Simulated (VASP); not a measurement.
# Gd (Im-3m) in VASP: single point with LDA+U

Aim: the single point of Gd with LDA+U.

Program: VASP 6.6.1. These are calculated values, not measurements. Logs are shortened: lines on timing, memory, paths and dates and some standing lists are left out, and cuts for length are marked.

## (1) The cell of the first run

Symmetry: Im-3m, No. 229, cubic system. The conventional cell has a = 4.050 Å, b = 4.050 Å, c = 4.050 Å, α = 90.00°, β = 90.00°, γ = 90.00°. Within 4.6 Å of Gd (site symmetry m-3m) lie 14 Gd at 3.51 to 4.05 Å.

## (2) Single point, LDA+U, collinear spin, ferromagnetic start

File INCAR:

```
SYSTEM = Gd
PREC     = Accurate       ! precision mode
ENCUT    = 520            ! plane-wave cutoff, eV
EDIFF    = 1E-6           ! SCF threshold, eV
ISMEAR   = -1             ! smearing method
SIGMA    = 0.15           ! smearing width, eV
LREAL    = .False.        ! projectors in reciprocal space
LASPH    = .True.         ! aspherical terms in the spheres
NELM     = 150            ! most SCF steps
ALGO     = Normal         ! electronic algorithm
ISIF     = 2              ! what is computed and relaxed
LWAVE    = .False.        ! write WAVECAR
LCHARG   = .False.        ! write CHGCAR
ISPIN    = 2              ! spin polarisation
MAGMOM   = 7              ! initial moments
LORBIT   = 11             ! projections on sites
LMAXMIX  = 6              ! l up to which the mixer works
LDAU     = .True.         ! DFT+U
LDAUTYPE = 2            
LDAUL    = 3              ! shell
LDAUU    = 6              ! U, eV
LDAUJ    = 0            
LDAUPRINT= 1            
GGA      = CA             ! functional
NBANDS   = 19             ! bands
```

File KPOINTS:

```
Automatic mesh
0
Gamma
  12 12 12
  0 0 0
```

File POSCAR:

```
Gd
1.0
   -2.0250000000      2.0250000000      2.0250000000
    2.0250000000     -2.0250000000      2.0250000000
    2.0250000000      2.0250000000     -2.0250000000
Gd
1
Direct
    0.0000000000      0.0000000000      0.0000000000
```

Potentials or basis: VASP PAW PBE potentials, release 64 (Gd).

On the command line:

```bash
$ cat potpaw_PBE.64/Gd/POTCAR > POTCAR
$ mpirun -np 1 vasp_std > vasp.out
```

OUTCAR:

```text
SYSTEM = Gd
   PREC = Accurate
   ENCUT = 520
   EDIFF = 1E-6
   ISMEAR = -1
   LREAL = .False.
   LASPH = .True.
   NELM = 150
   ISIF = 2
   ISPIN = 2
   LORBIT = 11
   GGA = CA

 ion  position               nearest neighbor table
   1  0.000  0.000  0.000-

  LATTYP: Found a body centered cubic cell.
 ALAT       =     4.0500000000

  Lattice vectors:

 A1 = (  -2.0250000000,   2.0250000000,   2.0250000000)
 A2 = (   2.0250000000,  -2.0250000000,   2.0250000000)
 A3 = (   2.0250000000,   2.0250000000,  -2.0250000000)

Analysis of symmetry for initial positions (statically):
=====================================================================
 Subroutine PRICEL returns:
 Original cell was already a primitive cell.

 Routine SETGRP: Setting up the symmetry group for a
 body centered cubic supercell.

 Subroutine GETGRP returns: Found 48 space group operations
 (whereof 48 operations were pure point group operations)
 out of a pool of 48 trial point group operations.

The static configuration has the point symmetry O_h .

Analysis of symmetry for dynamics (positions and initial velocities):
=====================================================================
 Subroutine PRICEL returns:
 Original cell was already a primitive cell.

 Routine SETGRP: Setting up the symmetry group for a
 body centered cubic supercell.

 Subroutine GETGRP returns: Found 48 space group operations
 (whereof 48 operations were pure point group operations)
 out of a pool of 48 trial point group operations.

The dynamic configuration has the point symmetry O_h .

Analysis of structural, dynamic, and magnetic symmetry:
=====================================================================
 Subroutine PRICEL returns:
 Original cell was already a primitive cell.

 Routine SETGRP: Setting up the symmetry group for a
 body centered cubic supercell.

 Subroutine GETGRP returns: Found 48 space group operations
 (whereof 48 operations were pure point group operations)
 out of a pool of 48 trial point group operations.

The overall configuration has the point symmetry O_h .

 Subroutine INISYM returns: Found 48 space group operations
 (whereof 48 operations are pure point group operations),
 and found     1 'primitive' translations

----------------------------------------------------------------------------------------

                                     Primitive cell

  volume of cell :      33.2151

  direct lattice vectors                    reciprocal lattice vectors
    -2.025000000  2.025000000  2.025000000     0.000000000  0.246913580  0.246913580
     2.025000000 -2.025000000  2.025000000     0.246913580  0.000000000  0.246913580
     2.025000000  2.025000000 -2.025000000     0.246913580  0.246913580  0.000000000

  length of vectors
     3.507402885  3.507402885  3.507402885     0.349188534  0.349188534  0.349188534

  position of ions in fractional coordinates (direct lattice)
     0.000000000  0.000000000  0.000000000

  ion indices of the primitive-cell ions
   primitive index   ion index
                 1           1

[... 92 lines left out ...]
  volume/ion in A,a.u.               =      33.22       224.15
  Fermi-wavevector in a.u.,A,eV,Ry     =   1.334711  2.522238 24.238153  1.781454
  Thomas-Fermi vector in A             =   2.463472
   LORBIT       =     11    0 simple, 1 ext, 2 COOP (PROOUT), +10 PAW based schemes
 LDA+U is selected, type is set to LDAUTYPE =  2
   angular momentum for each species LDAUL =     3
   U (eV)           for each species LDAUU =   6.0
   J (eV)           for each species LDAUJ =   0.0
   GGA     = CA    functional components
   LHFCALC =     F    Hartree Fock is set to
   AEXX    =    0.0000 exact exchange contribution
   IVDW    =     0    specifies the selected vdW correction
   LEPSILON=     F    determine dielectric tensor
   LRPA    =     F    only Hartree local field effects (RPA)
 spin polarized calculation
  energy-cutoff  :      520.00
  volume of cell :       33.22
 maximum number of plane-waves:       935
 NGX is ok and might be reduce to    28
   NGX = 13   NGY = 13   NGZ = 13

atom =   1  type =  1  l = 3

 onsite density matrix

spin component  1

  0.9898  0.0000 -0.0002  0.0000  0.0000  0.0000  0.0000
  0.0000  0.9891  0.0000  0.0000 -0.0000  0.0000  0.0000
 -0.0002  0.0000  0.9899  0.0000 -0.0000  0.0000 -0.0000
  0.0000  0.0000  0.0000  0.9897 -0.0000  0.0000 -0.0000
  0.0000 -0.0000 -0.0000 -0.0000  0.9899 -0.0000  0.0002
  0.0000  0.0000  0.0000  0.0000 -0.0000  0.9900  0.0000
  0.0000  0.0000 -0.0000 -0.0000  0.0002  0.0000  0.9898

spin component  2

  0.0009 -0.0000 -0.0001 -0.0000  0.0000 -0.0000  0.0000
 -0.0000  0.0004 -0.0000 -0.0000  0.0000 -0.0000 -0.0000
 -0.0001 -0.0000  0.0009 -0.0000  0.0000 -0.0000  0.0000
 -0.0000 -0.0000 -0.0000  0.0008  0.0000 -0.0000 -0.0000
  0.0000  0.0000  0.0000  0.0000  0.0009 -0.0000  0.0001
 -0.0000 -0.0000 -0.0000 -0.0000 -0.0000  0.0010 -0.0000
  0.0000 -0.0000  0.0000 -0.0000  0.0001 -0.0000  0.0009

 occupancies and eigenvectors

  o =  0.0004  v =  0.0000  0.0000  0.0000  0.0000  0.0000  0.0000  0.0000 -0.0000 -1.0000 -0.0000 -0.0000  0.0000 -0.0000 -0.0000      0.0000  0.0000  0.0000  0.0000  0.0000  0.0000  0.0000  0.0000  0.0000  0.0000  0.0000  0.0000  0.0000  0.0000
  o =  0.0008  v =  0.0000  0.0000  0.0000  0.0000  0.0000  0.0000  0.0000 -0.7906  0.0000 -0.6124 -0.0001 -0.0000 -0.0000  0.0000      0.0000  0.0000  0.0000  0.0000  0.0000  0.0000  0.0000  0.0000  0.0000  0.0000  0.0000  0.0000  0.0000  0.0000
  o =  0.0008  v =  0.0000  0.0000  0.0000  0.0000  0.0000  0.0000  0.0000 -0.0000  0.0000 -0.0000 -0.0006  0.6124 -0.0000 -0.7906      0.0000  0.0000  0.0000  0.0000  0.0000  0.0000  0.0000  0.0000  0.0000  0.0000  0.0000  0.0000  0.0000  0.0000
  o =  0.0008  v =  0.0000  0.0000  0.0000  0.0000  0.0000  0.0000  0.0000  0.0000  0.0000  0.0000 -1.0000 -0.0004 -0.0000  0.0005      0.0000  0.0000  0.0000  0.0000  0.0000  0.0000  0.0000  0.0000  0.0000  0.0000  0.0000  0.0000  0.0000  0.0000
  o =  0.0010  v =  0.0000  0.0000  0.0000  0.0000  0.0000  0.0000  0.0000 -0.6124  0.0000  0.7906 -0.0000 -0.0001  0.0000 -0.0001      0.0000  0.0000  0.0000  0.0000  0.0000  0.0000  0.0000  0.0000  0.0000  0.0000  0.0000  0.0000  0.0000  0.0000
  o =  0.0010  v =  0.0000  0.0000  0.0000  0.0000  0.0000  0.0000  0.0000  0.0001  0.0000 -0.0001  0.0000 -0.7906 -0.0003 -0.6124      0.0000  0.0000  0.0000  0.0000  0.0000  0.0000  0.0000  0.0000  0.0000  0.0000  0.0000  0.0000  0.0000  0.0000
  o =  0.0010  v =  0.0000  0.0000  0.0000  0.0000  0.0000  0.0000  0.0000  0.0000 -0.0000 -0.0000 -0.0000 -0.0002  1.0000 -0.0002      0.0000  0.0000  0.0000  0.0000  0.0000  0.0000  0.0000  0.0000  0.0000  0.0000  0.0000  0.0000  0.0000  0.0000
  o =  0.9891  v =  0.0000 -1.0000  0.0000  0.0000  0.0000  0.0000  0.0000  0.0000  0.0000  0.0000  0.0000  0.0000  0.0000  0.0000      0.0000  0.0000  0.0000  0.0000  0.0000  0.0000  0.0000  0.0000  0.0000  0.0000  0.0000  0.0000  0.0000  0.0000
  o =  0.9897  v =  0.0000 -0.0000  0.0000 -0.9971 -0.0467  0.0000  0.0602  0.0000  0.0000  0.0000  0.0000  0.0000  0.0000  0.0000      0.0000  0.0000  0.0000  0.0000  0.0000  0.0000  0.0000  0.0000  0.0000  0.0000  0.0000  0.0000  0.0000  0.0000
  o =  0.9897  v = -0.0000 -0.0000 -0.0000 -0.0762  0.6106  0.0000 -0.7883  0.0000  0.0000  0.0000  0.0000  0.0000  0.0000  0.0000      0.0000  0.0000  0.0000  0.0000  0.0000  0.0000  0.0000  0.0000  0.0000  0.0000  0.0000  0.0000  0.0000  0.0000
  o =  0.9897  v =  0.7906  0.0000  0.6124  0.0000  0.0000 -0.0000 -0.0000  0.0000  0.0000  0.0000  0.0000  0.0000  0.0000  0.0000      0.0000  0.0000  0.0000  0.0000  0.0000  0.0000  0.0000  0.0000  0.0000  0.0000  0.0000  0.0000  0.0000  0.0000
  o =  0.9900  v = -0.0000 -0.0000  0.0000 -0.0000 -0.0089 -0.9999 -0.0069  0.0000  0.0000  0.0000  0.0000  0.0000  0.0000  0.0000      0.0000  0.0000  0.0000  0.0000  0.0000  0.0000  0.0000  0.0000  0.0000  0.0000  0.0000  0.0000  0.0000  0.0000
  o =  0.9900  v =  0.0000 -0.0000 -0.0000 -0.0000 -0.7905  0.0113 -0.6123  0.0000  0.0000  0.0000  0.0000  0.0000  0.0000  0.0000      0.0000  0.0000  0.0000  0.0000  0.0000  0.0000  0.0000  0.0000  0.0000  0.0000  0.0000  0.0000  0.0000  0.0000
  o =  0.9900  v = -0.6124  0.0000  0.7906  0.0000 -0.0000  0.0000 -0.0000  0.0000  0.0000  0.0000  0.0000  0.0000  0.0000  0.0000      0.0000  0.0000  0.0000  0.0000  0.0000  0.0000  0.0000  0.0000  0.0000  0.0000  0.0000  0.0000  0.0000  0.0000

 number of electron      18.0000008 magnetization       7.7884599

 Free energy of the ion-electron system (eV)
  ---------------------------------------------------
  ext. energy  EPLUGINS =         0.00000000
  ---------------------------------------------------
  free energy    TOTEN  =       -11.25392284 eV

  energy without entropy =      -11.13280819  energy(sigma->0) =      -11.19336552

 E-fermi :   2.7228     XC(G=0): -10.2387

 val. band max:        2.7128245858   @ k =  -0.2500   0.2500   0.2500
 cond. band min:       2.7279907319   @ k =   0.3333   0.2500   0.0833
 fundamental gap:      0.0151661461
 Fermi energy:         2.7227541081

 spin component 1

 k-point     1 :       0.0000    0.0000    0.0000
  band No.  band energies     occupation
      1     -42.4598      1.00000
      2     -19.6192      1.00000
      3     -19.6192      1.00000
      4     -19.6192      1.00000
      5      -5.3137      1.00000
      6      -5.3137      1.00000
[... 1049 lines left out ...]
     18      11.4565      0.00000
     19      12.7356      0.00000

 [... further k-points ...]
[... 5 lines left out ...]
  --------------------------------------------------------------------------------------
  -------------------------------------------------------------------------------------
  Total       -0.6860373     -0.6860373     -0.6860373     -0.0000000     -0.0000000      0.0000000
  in kB      -33.0920170    -33.0920170    -33.0920170     -0.0000000     -0.0000000      0.0000000
  external PRESSURE =     -33.0920170 kB  Pullay stress =       0.0000000 kB

 VOLUME and BASIS-vectors are now :
 -----------------------------------------------------------------------------
  energy-cutoff  :      520.00
  volume of cell :       33.22
      direct lattice vectors                 reciprocal lattice vectors
    -2.025000000  2.025000000  2.025000000     0.000000000  0.246913580  0.246913580
     2.025000000 -2.025000000  2.025000000     0.246913580  0.000000000  0.246913580
     2.025000000  2.025000000 -2.025000000     0.246913580  0.246913580  0.000000000

 POSITION                                       TOTAL-FORCE (eV/Angst)
 -----------------------------------------------------------------------------------
      0.00000      0.00000      0.00000        -0.000000     -0.000000     -0.000000
 -----------------------------------------------------------------------------------
    total drift:                               -0.000000     -0.000000     -0.000000

  FREE ENERGIE OF THE ION-ELECTRON SYSTEM (eV)
  ---------------------------------------------------
  free  energy   TOTEN  =       -11.2539228379 eV

  energy  without entropy=      -11.1328081940  energy(sigma->0) =      -11.19336552

 total charge

# of ion       s       p       d       f       tot
--------------------------------------------------
    1        2.071   5.530   0.629   6.929  15.158

 magnetization (x)

# of ion       s       p       d       f       tot
--------------------------------------------------
    1        0.003  -0.037   0.272   6.917   7.156
```

Wall time 54 s (1 thread of Intel Xeon Platinum 8559C (Emerald Rapids), shared host); peak memory 0.21 GiB.

Results:

```
Free energy                                           : -11.2539 eV
Pressure                                              : -3.3 GPa
Net moment                                            : 7.79 μB per cell
Site moments                                          : Gd +7.16 μB
Valence electrons inside the program's atomic spheres : Gd 15.16
```

Eigenvalues of the final occupation matrices:
```
    site  spin  trace                         eigenvalues
site 1 f     1   6.93  0.99 0.99 0.99 0.99 0.99 0.99 0.99
site 1 f     2   0.01  0.00 0.00 0.00 0.00 0.00 0.00 0.00
```

Caveat: the PAW data sets were made with another functional, which shifts forces and pressure a little; spin-orbit coupling is left out, which moves the levels of the heavy elements. The state reached can hang on the start; a lower one may exist.
